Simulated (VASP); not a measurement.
# CuPt (R-3m) in VASP: single point with r2SCAN

Aim: the single point of CuPt with r2SCAN.

All numbers are computed with VASP 6.6.1; they aren't measurements. Logs are shortened: lines on timing, memory, paths and dates and some standing lists are left out, and cuts for length are marked.

## 1. The cell of the first run

It takes space group R-3m (No. 166, trigonal). The conventional cell has a = 2.719 Å, b = 2.719 Å, c = 12.754 Å, α = 90.00°, β = 90.00°, γ = 120.00°. Within 3.5 Å of Cu (site symmetry -3m) lie 6 Pt at 2.64 Å and 6 Cu at 2.72 Å. Pt (site symmetry -3m) has 6 Cu at 2.64 Å and 6 Pt at 2.72 Å within 3.5 Å.

## 2. Single point, r2SCAN

The input, POSCAR:

```
CuPt
1.0
    1.3594647082      0.7848873153      4.2512239162
   -1.3594647082      0.7848873153      4.2512239162
    0.0000000000     -1.5697746305      4.2512239162
Cu Pt
1 1
Direct
    0.0000000000      0.0000000000      0.0000000000
    0.5000000000      0.5000000000      0.5000000000
```

The input, INCAR.step1:

```
SYSTEM = CuPt
PREC     = Accurate       ! precision mode
ENCUT    = 520            ! plane-wave cutoff, eV
ISMEAR   = -1             ! smearing method
SIGMA    = 0.05           ! smearing width, eV
LREAL    = .False.        ! projectors in reciprocal space
LASPH    = .True.         ! aspherical terms in the spheres
NELM     = 80             ! most SCF steps
NBANDS   = 18             ! bands
GGA      = PE             ! functional
ALGO     = Normal         ! electronic algorithm
EDIFF    = 1E-4           ! SCF threshold, eV
LWAVE    = .True.         ! write WAVECAR
LCHARG   = .False.        ! write CHGCAR
```

The input, INCAR.step2:

```
SYSTEM = CuPt
PREC     = Accurate       ! precision mode
ENCUT    = 520            ! plane-wave cutoff, eV
EDIFF    = 1E-6           ! SCF threshold, eV
ISMEAR   = -1             ! smearing method
SIGMA    = 0.05           ! smearing width, eV
LREAL    = .False.        ! projectors in reciprocal space
LASPH    = .True.         ! aspherical terms in the spheres
NELM     = 80             ! most SCF steps
ALGO     = Normal         ! electronic algorithm
ISIF     = 2              ! what is computed and relaxed
LWAVE    = .False.        ! write WAVECAR
LCHARG   = .False.        ! write CHGCAR
METAGGA  = R2SCAN         ! meta-GGA
LMIXTAU  = .True.       
NBANDS   = 18             ! bands
ISTART   = 1
```

The input, KPOINTS:

```
regular mesh
0
Gamma
  14 14 14
  0 0 0
```

Potentials or basis: VASP PAW PBE potentials, release 64 (Cu, Pt).

On the command line:

```
cat potpaw_PBE.64/Cu/POTCAR potpaw_PBE.64/Pt/POTCAR > POTCAR
cp INCAR.step1 INCAR
mpirun -np 1 vasp_std > vasp.out
cp INCAR.step2 INCAR
mpirun -np 1 vasp_std > vasp.out
```

OUTCAR:

```text
SYSTEM = CuPt
   PREC = Accurate
   ENCUT = 520
   EDIFF = 1E-6
   ISMEAR = -1
   LREAL = .False.
   LASPH = .True.
   NELM = 80
   ISIF = 2
   METAGGA = R2SCAN
   ISTART = 1

 ion  position               nearest neighbor table
   1  0.000  0.000  0.000-   2 2.64   2 2.64   2 2.64   2 2.64   2 2.64   2 2.64
   2  0.500  0.500  0.500-   1 2.64   1 2.64   1 2.64   1 2.64   1 2.64   1 2.64

  LATTYP: Found a trigonal (rhomboedric) cell.
 ALAT       =     4.5317874152
 COS(alpha) =     0.8200189367

  Lattice vectors:

 A1 = (   1.3594647082,   0.7848873153,   4.2512239162)
 A2 = (  -1.3594647082,   0.7848873153,   4.2512239162)
 A3 = (   0.0000000000,  -1.5697746305,   4.2512239162)

Analysis of symmetry for initial positions (statically):
=====================================================================
 Subroutine PRICEL returns:
 Original cell was already a primitive cell.

 Routine SETGRP: Setting up the symmetry group for a
 trigonal (rhombohedral) supercell.

 Subroutine GETGRP returns: Found 12 space group operations
 (whereof 12 operations were pure point group operations)
 out of a pool of 12 trial point group operations.

The static configuration has the point symmetry D_3d.

Analysis of symmetry for dynamics (positions and initial velocities):
=====================================================================
 Subroutine PRICEL returns:
 Original cell was already a primitive cell.

 Routine SETGRP: Setting up the symmetry group for a
 trigonal (rhombohedral) supercell.

 Subroutine GETGRP returns: Found 12 space group operations
 (whereof 12 operations were pure point group operations)
 out of a pool of 12 trial point group operations.

The dynamic configuration has the point symmetry D_3d.

 Subroutine INISYM returns: Found 12 space group operations
 (whereof 12 operations are pure point group operations),
 and found     1 'primitive' translations

----------------------------------------------------------------------------------------

                                     Primitive cell

  volume of cell :      27.2170

  direct lattice vectors                    reciprocal lattice vectors
     1.359464708  0.784887315  4.251223916     0.367791821  0.212344707  0.078408792
    -1.359464708  0.784887315  4.251223916    -0.367791821  0.212344707  0.078408792
     0.000000000 -1.569774630  4.251223916     0.000000000 -0.424689413  0.078408792

[... 74 lines left out ...]
   PREC   = accura    normal or accurate (medium, high low for compatibility)
   ISTART =      1    job   : 0-new  1-cont  2-samecut
   ICHARG =      0    charge: 1-file 2-atom 10-const
   ISPIN  =      1    spin polarized calculation?
   LNONCOLLINEAR =      F non collinear calculations
   LSORBIT =      F    spin-orbit coupling
   LASPH  =      T    aspherical Exc in radial PAW
   ENCUT  =  520.0 eV  38.22 Ry    6.18 a.u.   8.43  8.43  8.43*2*pi/ulx,y,z
   NELM   =     80;   NELMIN=  2; NELMDL=  0     # of ELM steps
   EDIFF  = 0.1E-05   stopping-criterion for ELM
   LREAL  =      F    real-space projection
   EDIFFG = 0.1E-04   stopping-criterion for IOM
   NSW    =      0    number of steps for IOM
   IBRION =     -1    ionic relax: 0-MD 1-quasi-New 2-CG
   NFREE  =      0    steps in history (QN), initial steepest desc. (CG)
   ISIF   =      2    stress and relaxation
   ISYM   =      2    0-nonsym 1-usesym 2-fastsym
   POTIM  = 0.5000    time-step for ionic-motion
   TEBEG  =    0.0;   TEEND  =   0.0 temperature during run
   PSTRESS=    0.0 pullay stress
   NELECT =      21.0000    total number of electrons
   NUPDOWN=      -1.0000    fix difference up-down
   EMIN   =  10.00;   EMAX   =-10.00  energy-range for DOS
   EFERMI =   0.00;   METHOD = LEGACY
   ISMEAR =    -1;   SIGMA  =   0.05  broadening in eV -4-tet -1-fermi 0-gaus
   EFERMI_NEDOS =   21; number of points for ismear=-14 and -15
   IALGO  =     38    algorithm
   IMIX   =      4    mixing-type and parameters
     AMIX     =   0.40;   BMIX     =  1.00
     AMIX_MAG =   1.60;   BMIX_MAG =  1.00
  volume/ion in A,a.u.               =      13.61        91.83
  Fermi-wavevector in a.u.,A,eV,Ry     =   1.501531  2.837483 30.675651  2.254597
  Thomas-Fermi vector in A             =   2.612890
   LORBIT       =      0    0 simple, 1 ext, 2 COOP (PROOUT), +10 PAW based schemes
   METAGGA = R2SCAN    functional components
   LHFCALC =     F    Hartree Fock is set to
   AEXX    =    0.0000 exact exchange contribution
   IVDW    =     0    specifies the selected vdW correction
   LEPSILON=     F    determine dielectric tensor
   LRPA    =     F    only Hartree local field effects (RPA)
 non-spin polarized calculation
  energy-cutoff  :      520.00
  volume of cell :       27.22
 maximum number of plane-waves:       746
 NGX is ok and might be reduce to    36
   NGX = 17   NGY = 17   NGZ = 17

 number of electron      21.0000000 magnetization

 Free energy of the ion-electron system (eV)
  ---------------------------------------------------
  ext. energy  EPLUGINS =         0.00000000
  ---------------------------------------------------
  free energy    TOTEN  =       -62.71896214 eV

  energy without entropy =      -62.71602019  energy(sigma->0) =      -62.71749116

 E-fermi :   9.0872     XC(G=0): -14.0855

 val. band max:        9.0559604628   @ k =   0.5000   0.5000   0.2143
 cond. band min:       9.1271228850   @ k =   0.2143   0.2143   0.1429
 fundamental gap:      0.0711624221
 Fermi energy:         9.0872140366

 k-point     1 :       0.0000    0.0000    0.0000
  band No.  band energies     occupation
      1      -0.8300      2.00000
      2       2.7133      2.00000
      3       5.3190      2.00000
      4       5.3190      2.00000
      5       6.2357      2.00000
      6       6.2357      2.00000
[... 481 lines left out ...]
      5       6.1730      2.00000
      6       6.2486      2.00000
[... 10 lines left out ...]
     17      27.4428      0.00000
     18      30.7081      0.00000

 [... further k-points ...]
[... 5 lines left out ...]
  --------------------------------------------------------------------------------------
  -------------------------------------------------------------------------------------
  Total        0.1126826      0.1126826      0.1377428      0.0000000      0.0000000      0.0000000
  in kB        6.6332612      6.6332612      8.1084689      0.0000000      0.0000000      0.0000000
  external PRESSURE =       7.1249971 kB  Pullay stress =       0.0000000 kB

 VOLUME and BASIS-vectors are now :
 -----------------------------------------------------------------------------
  energy-cutoff  :      520.00
  volume of cell :       27.22
      direct lattice vectors                 reciprocal lattice vectors
     1.359464708  0.784887315  4.251223916     0.367791821  0.212344707  0.078408792
    -1.359464708  0.784887315  4.251223916    -0.367791821  0.212344707  0.078408792
     0.000000000 -1.569774630  4.251223916     0.000000000 -0.424689413  0.078408792

 POSITION                                       TOTAL-FORCE (eV/Angst)
 -----------------------------------------------------------------------------------
      0.00000      0.00000      0.00000        -0.000000      0.000000      0.000000
      0.00000      0.00000      6.37684         0.000000      0.000000     -0.000000
 -----------------------------------------------------------------------------------
    total drift:                                0.000000      0.000000      0.000000

  FREE ENERGIE OF THE ION-ELECTRON SYSTEM (eV)
  ---------------------------------------------------
  free  energy   TOTEN  =       -62.7189621373 eV

  energy  without entropy=      -62.7160201927  energy(sigma->0) =      -62.71749116
```

OUTCAR.step1:

```text
SYSTEM = CuPt
   PREC = Accurate
   ENCUT = 520
   ISMEAR = -1
   LREAL = .False.
   LASPH = .True.
[... 726 lines left out ...]
      0.00000      0.00000      0.00000         0.000000      0.000000      0.000000
      0.00000      0.00000      6.37684        -0.000000     -0.000000     -0.000000
 -----------------------------------------------------------------------------------
    total drift:                                0.000000      0.000000      0.000000

  FREE ENERGIE OF THE ION-ELECTRON SYSTEM (eV)
  ---------------------------------------------------
  free  energy   TOTEN  =       -10.1556159800 eV

  energy  without entropy=      -10.1521933947  energy(sigma->0) =      -10.15390469
```

It took 8.4 min on 1 thread of Intel Xeon 6975P-C (Granite Rapids), shared host; peak memory 0.33 GiB.

What came out:

```
Free energy            : -62.7190 eV
Pressure               : 0.7 GPa
Band gap on the k mesh : zero (an odd number of electrons rules out a gap without spin polarisation)
```

Stress tensor (GPa, compression positive):
```
0.66 0.00 0.00
0.00 0.66 0.00
0.00 0.00 0.81
```

Levels at points of the mesh, in eV from the Fermi level:
| k point | band 9 | band 10 | band 11 | band 12 | band 13 | band 14 |
| --- | --- | --- | --- | --- | --- | --- |
| (0.00, 0.00, 0.00) | -1.80 | -0.37 | -0.37 | 0.04 | 6.23 | 16.30 |
| (0.50, 0.00, 0.00) | -1.46 | 0.56 | 1.08 | 3.68 | 6.84 | 9.29 |
| (0.50, 0.50, 0.00) | -0.50 | -0.17 | 0.59 | 2.04 | 5.56 | 9.03 |
| (0.50, 0.50, 0.50) | -1.94 | -1.94 | -1.10 | -1.10 | 13.03 | 16.60 |

Caveat: the PAW data sets were made with another functional, which shifts forces and pressure a little; spin-orbit coupling is left out, which moves the levels of the heavy elements.
